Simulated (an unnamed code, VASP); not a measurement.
# Cross-check of BeTe between VASP and the unnamed code

Aim: how closely do two programs agree when they are given the same cell, functional and k mesh?

Calculated with the unnamed code; plane waves, with VASP 6.6.1 beside it; band structure at r2SCAN-EpsX.

The database entry behind the starting cell differs from later determinations by our own check (an axis about 1.5 % short against later determinations), so it need not match the best structure at ambient conditions.

**1. The starting structure**

It takes space group F-43m (No. 216, cubic). The conventional cell has a = 5.540 Å, b = 5.540 Å, c = 5.540 Å, α = 90.00°, β = 90.00°, γ = 90.00°. Nearest to Te lie 4 Be at 2.40 Å. Nearest to Be lie 4 Te at 2.40 Å. Farther neighbours and most contacts between anions are not listed.

Structure file:

```cif
data_structure
_symmetry_space_group_name_H-M 'P 1'
_symmetry_Int_Tables_number 1
_cell_length_a 3.9174
_cell_length_b 3.9174
_cell_length_c 3.9174
_cell_angle_alpha 60.000
_cell_angle_beta 60.000
_cell_angle_gamma 60.000
_cell_volume 42.51
loop_
_atom_site_label
_atom_site_type_symbol
_atom_site_fract_x
_atom_site_fract_y
_atom_site_fract_z
_atom_site_occupancy
Te1 Te 0.75000 0.75000 0.75000 1
Be2 Be 0.00000 0.00000 0.00000 1
```

**2. The unnamed code: band structure, r2SCAN-EpsX**

The unnamed code runs on its default PAW (the set named soft_2) files.

The same path points are solved in both programs, so levels can be compared one by one.

input.yaml

```yaml
crystal:
  lattice:
    - [0.0, 2.77, 2.77]
    - [2.77, 0.0, 2.77]
    - [2.77, 2.77, 0.0]
  atoms:
    - { symbol: Te, position: [0.75, 0.75, 0.75] }
    - { symbol: Be, position: [0.0, 0.0, 0.0] }
hamiltonian:
  xc: { exchange: r2scan, correlation: r2scan, exx: { coeff: 0.131 } }
  pseudopotentials: { kind: paw }
kpoints:
  mp_grid: { grid: [5, 5, 5] }
  band_path:
    path:
      - [0.0, 0.0, 0.0]
      - [0.5, 0.0, 0.5]
      - [0.5, 0.22222, 0.72222]
      - [0.40278, 0.34722, 0.75]
      - [0.125, 0.125, 0.25]
      - [0.27778, 0.27778, 0.27778]
      - [0.55556, 0.38889, 0.55556]
      - [0.58333, 0.25, 0.66667]
      - [0.5, 0.30556, 0.69444]
      - [0.48611, 0.48611, 0.52778]
      - [0.625, 0.25, 0.625]
      - [0.5, 0.0, 0.5]
    npoints: 1
scf:
  occupations: { method: gaussian, width: 0.03 }
  n_extra_bands: 7
output:
  forces: true
  stress: true
  eigenvalues: true
```

The run is started by

```sh
> dft run input.yaml --threads 4 --pin off --max-ram 9216MiB --backend cpu --events-out ev --progress --plain --runs-dir out
```

Numbers of over 12 decimals in the logs are rounded to 6 here.

What it wrote:

```text
Warning: output.stress: scf.convergence.dr2_threshold = 1e-7 eV (the SCF's general default) is looser than the 2e-10 eV advised for a printed stress (1e-10 eV for each atom of the cell: 2). What an SCF threshold leaves in a stress goes as its square root, and in the free energy as the threshold itself, and one threshold admits the most on a small cell: [figures from the program's tests cut] Set scf.convergence.dr2_threshold to 2e-10 eV or tighter. The threshold is an SCF's pass mark: one that does not reach it within its budget of iterations ends unconverged, or closes short of it on a stop that the run arms, and scf.convergence.dr2_threshold's page says what that costs each kind of run
Warning: output.stress: scf.exx.energy_threshold = 1e-6 eV is looser than the 2e-8 eV advised for a stress under a hybrid functional (1e-8 eV for each atom of the cell: 2). Every SCF of the exchange loop can meet its threshold on dr2 while the loop round them stops early: no threshold on dr2 bounds what that leaves in the stress. Set scf.exx.energy_threshold to 2e-8 eV or tighter. The threshold is the loop's pass mark: a loop that does not reach it within its budget of cycles ends unconverged, and scf.exx.energy_threshold's page has the law
scf.n_extra_bands = 7 over 9 filled bands (N_el = 18.0): the run solves 16 bands
Engine: dft, aarch64-unknown-linux-gnu
Pseudopotentials: kind: paw
Pseudopotential: Te, paw, valence charge 16, recommended cutoff 500 eV (meta_gga), Te.paw
Pseudopotential: Be, paw, valence charge 2, recommended cutoff 500 eV (meta_gga), Be.paw
Functional definition: unnamed
  parameter a_1 = 0.131
  exchange = (1 - a_1)*r2scan_x + a_1*exact_x
  correlation = r2scan_c
Crystal: 2 atoms, lattice volume = 42.508 Å³
Basis set: ecut = 500 eV, 1067 PW (Γ), exchange–correlation on 120×120×120 points (64 copies of the dense FFT grid, shifted against one another)
Bands: 16, of which v1, the nominal top of the filled ones, is band 9 counted from 1 (8 counted from 0)
Symmetry: 24 space group operations
Space group: F-43m (ITA 216), of the structure as read, at distance tolerance 3.5e-5 Å
k-points: 10 of 125 (time reversal used)
Non-local potential: Te, projectors of the file, l = 0: 2, l = 1: 2, l = 2: 2, l = 3: 2
Non-local potential: Be, projectors of the file, l = 0: 2, l = 1: 2, l = 2: 1
PAW form: soft (Blöchl's): semilocal exchange-correlation on the pseudo side does not see the compensation charge
PAW frozen core: Te, regenerated for the run's functional, and the local potential with it (the file was generated under x = pbe(κ = 0.804, μ = 0.219515), c = pbe(β = 0.066725))
PAW frozen core: Be, regenerated for the run's functional, and the local potential with it (the file was generated under x = pbe(κ = 0.804, μ = 0.219515), c = pbe(β = 0.066725))
PAW one-centre angular grid: Te, 590 points (default); XC on 160 Gauss nodes
PAW one-centre angular grid: Be, 302 points (default); XC on 255 of its mesh's 2635 points in the sphere
Initial density: superposition of atomic densities (neutral atoms: chi_scale 0, normalization atom), corrected by the library's trained network
Initial wavefunctions: pseudopotential atomic-orbital guess
Functional: x = r2scan, c = r2scan; τ floored in thin density (d = 2e-4 eV/Å³), warm-up for x = 0.869 r2scan + 0.131 exact, c = r2scan; τ floored in thin density (d = 2e-4 eV/Å³)
SCF iter   1: F=—  HF=-7088.995247 eV  |F-HF|=—  |Δ(HF+E_count)|=         —  Δρ=3.62e-3  dr2=7.66e-3  dr2_τ=2.01e-2  ethr=1.77e-3  ⟨swp⟩=10.4  Hψ=850  notcnv=0
preconditioner: auto → none  [insulator: Δε(μ)=2.278 eV  Ē_g=13.738 eV  σ=0.030 eV  W_gap=1.00  n_scr=14 (ndim 8)  ℏωp=16.1 eV  f_vac=0.008  D(μ)=0.00/eV (n_scr^D=0)]
SCF iter   2: F=—  HF=-7089.032204 eV  |F-HF|=—  |Δ(HF+E_count)|=   3.70e-2  Δρ=1.89e-3  dr2=1.41e-3  dr2_τ=2.44e-5  ethr=4.25e-5  ⟨swp⟩=5.6  Hψ=474  notcnv=0  defer=4
iter 3 solved again at ethr=1.67e-7 eV; its pass at ethr=7.85e-6 eV (dr2=3.00e-5 eV) is discarded
SCF iter   3: F=-7089.032848 eV  HF=-7089.032840 eV  |F-HF|=8.82e-6  |Δ(HF+E_count)|=   6.36e-4  Δρ=3.21e-4  dr2=3.06e-5  dr2_τ=1.35e-6  ethr=1.67e-7  ⟨swp⟩=3.1  Hψ=676  notcnv=0
SCF 1 stopped early in 3 iterations: F = -7089.032848 eV  dr2 = 3.06e-5
  greatest PAW one-centre occupation: 0.997 electrons in one spin orbital (limit 2), on the Te atom at site 0 (counted from 0), in its partial waves of l = 2
Initial density: handed on by an earlier stage of this run
Initial wavefunctions: those handed on with the density
Functional: x = 0.869 r2scan + 0.131 exact, c = r2scan; τ floored in thin density (d = 2e-4 eV/Å³)
Frozen-core exchange: fock
SCF iter   1: F=—  HF=-7089.100303 eV  |F-HF|=—  |Δ(HF+E_count)|=         —  Δρ=9.39e-4  dr2=2.60e-4  dr2_τ=7.46e-6  ethr=1.70e-6  ⟨swp⟩=6.5  Hψ=706  notcnv=0
preconditioner: auto → none  [insulator: Δε(μ)=2.947 eV  Ē_g=14.733 eV  σ=0.030 eV  W_gap=1.00  n_scr=14 (ndim 8)  ℏωp=16.1 eV  f_vac=0.008  D(μ)=0.00/eV (n_scr^D=0)]
SCF iter   2: F=—  HF=-7089.100272 eV  |F-HF|=—  |Δ(HF+E_count)|=   3.12e-5  Δρ=3.74e-4  dr2=4.80e-5  dr2_τ=4.37e-7  ethr=1.31e-6  ⟨swp⟩=3.0  Hψ=279  notcnv=0
SCF iter   3: F=—  HF=-7089.100512 eV  |F-HF|=—  |Δ(HF+E_count)|=   2.40e-4  Δρ=1.87e-4  dr2=1.16e-5  dr2_τ=1.10e-7  ethr=2.07e-7  ⟨swp⟩=3.0  Hψ=290  notcnv=0
SCF iter   4: F=—  HF=-7089.100513 eV  |F-HF|=—  |Δ(HF+E_count)|=   8.11e-7  Δρ=5.21e-5  dr2=1.49e-6  dr2_τ=5.53e-9  ethr=6.39e-8  ⟨swp⟩=2.7  Hψ=264  notcnv=0
SCF iter   5: F=-7089.100513 eV  HF=-7089.100513 eV  |F-HF|=1.27e-9  |Δ(HF+E_count)|=   1.25e-7  Δρ=5.75e-6  dr2=1.46e-7  dr2_τ=6.18e-10  ethr=7.64e-9  ⟨swp⟩=3.3  Hψ=366  notcnv=0  defer=1
SCF 2 stopped early in 5 iterations: F = -7089.100513 eV  dr2 = 1.46e-7
hybrid outer 1: dexx = +1.831e-4 eV, tail = 1.53e-6 eV
Frozen-core exchange: fock
SCF iter   1: F=—  HF=-7089.100526 eV  |F-HF|=—  |Δ(HF+E_count)|=         —  Δρ=1.46e-5  dr2=1.58e-7  dr2_τ=1.78e-9  ethr=4.25e-8  ⟨swp⟩=5.1  Hψ=419  notcnv=0
preconditioner: auto → none  [insulator: Δε(μ)=2.953 eV  Ē_g=14.732 eV  σ=0.030 eV  W_gap=1.00  n_scr=14 (ndim 8)  ℏωp=16.1 eV  f_vac=0.008  D(μ)=0.00/eV (n_scr^D=0)]
SCF iter   2: F=-7089.100526 eV  HF=-7089.100526 eV  |F-HF|=1.46e-11  |Δ(HF+E_count)|=   4.39e-8  Δρ=3.99e-6  dr2=8.88e-9  dr2_τ=1.77e-10  ethr=8.17e-10  ⟨swp⟩=3.0  Hψ=286  notcnv=0
SCF 3 converged in 2 iterations: F = -7089.100526 eV  dr2 = 8.88e-9
  Residual-converged pass: ⟨swp⟩=4.0  Hψ=354  notcnv=0  max |occ|·‖R‖ = 2.3e-6 eV (tolerance 2.4e-6 eV)  dr2=8.69e-9  dr2_τ=1.72e-10  dr2_onsite=7.85e-11  max |Δocc| = 0.0e0
hybrid outer 2: dexx = +2.561e-8 eV, tail = 1.84e-8 eV, Δε = 8.23e-4 eV (about 1.34e-4 eV left of the loop's levels)
NSCF: frozen V_eff on 12 k-points
hybrid SCF converged: 2 outer / 7 inner (+3 warm-up), last move |dexx| = 2.56e-8 eV, tail = 1.84e-8 eV
Stability not checked: this state was not tested for a lower state beside it, because the functional holds exact exchange (a hybrid, or Hartree-Fock), whose exchange loop this test does not read (fock_operator; see scf.lower_state_search)
Free energy (F): -7089.100526 eV
Frozen-core exchange: fock
Harris-Foulkes:  -7089.100526 eV  (|F-HF|=1.46e-11)
Internal energy: -7089.100526 eV  (E = F + TS)
E sigma→0 (E₀):  -7089.100526 eV
Fermi energy:    9.053579 eV
--- Per-component energies (eV) ---
  E_band       = -290.482539
  E_kinetic    = 201.103670
  E_local      = -1327.202387  (includes V_loc(G=0)·N_el)
  E_nonlocal   = -305.962783
  E_hartree    = 841.386636
  E_xc         = -118.722687
  E_vxc        = -117.541883  (∫ρ·V_xc dr)
  E_exx        = -29.096403  (= α·E_x^exact, valence–valence)
  E_paw        = -4734.842956  (= ΣΔE_a)
  E_vpaw       = -371.608092  (= ΣTr[D̂ρ^β])
  E_aug_tail   = -0.000033  (compensation charges beyond the density's cutoff)
  E_vtau       = 6.150459  (kinetic-family band-sum trace: ∫τ·v_τ [+ j·A + Jᵃ·Aᵃ] dr)
  E_ewald      = -1615.915793
  E_core_change = 0.152212  (= ΣΔE_core)
  E_smearing   = -0.000000  (= −TS)
  E_closure    = -0.000001  (closes the sum)
  Σ components = -7089.100526   (vs F -7089.100526, Δ=0.00e0)
--- Forces (eV/Å), atoms counted from 1 ---
  atom   1  Te    -0.00000000     0.00000000     0.00000000
  atom   2  Be    -0.00000000     0.00000000     0.00000000
  max |Σ_I F_I| component: 3.12e-16 eV/Å
--- Stress (GPa, compression-positive) ---
        3.944631      -0.000000      -0.000000
        0.000000       3.944631       0.000000
       -0.000000       0.000000       3.944631
  P = ⅓ Tr σ = 3.9446 GPa (39.446 kbar)
--- Band table (eV; the first three rows and the last of 10) ---
  k-point 0: bands = [... 5 lower, -6.1713, 7.5773, 7.5773, 7.5773, 12.2564, 12.2564, 12.2564, 13.1706, ... 3 higher]
  k-point 1: bands = [... 5 lower, -5.7309, 4.7193, 7.0016, 7.0016, 12.2685, 13.0525, 13.0525, 15.6361, ... 3 higher]
  k-point 2: bands = [... 5 lower, -4.7472, 1.6641, 6.3513, 6.3513, 11.9897, 13.3415, 13.3415, 16.8547, ... 3 higher]
  k-point 9: bands = [... 5 lower, -4.0647, 2.2293, 3.4986, 4.5699, 13.1810, 13.7298, 14.4754, 17.5554, ... 3 higher]
```

Elapsed: 27 s, on 4 threads of Arm Neoverse V2, shared host; peak memory 1.1 GiB; 1.7 min of CPU time.

(Part 1 of 2 ends here.)

[Lines on the potential files, build, host, timing and source positions are cut from VASP's logs without a mark.]

[Logs are printed without paths, hosts, clocks, repeated set-up lines and the standing remarks that a program may print on its own settings, such as how far it seeks lower states.]

[Hosts, paths, dates, database ids (printed as entryN), source tags and the programs' standing remarks are cut or masked in the printed files.]
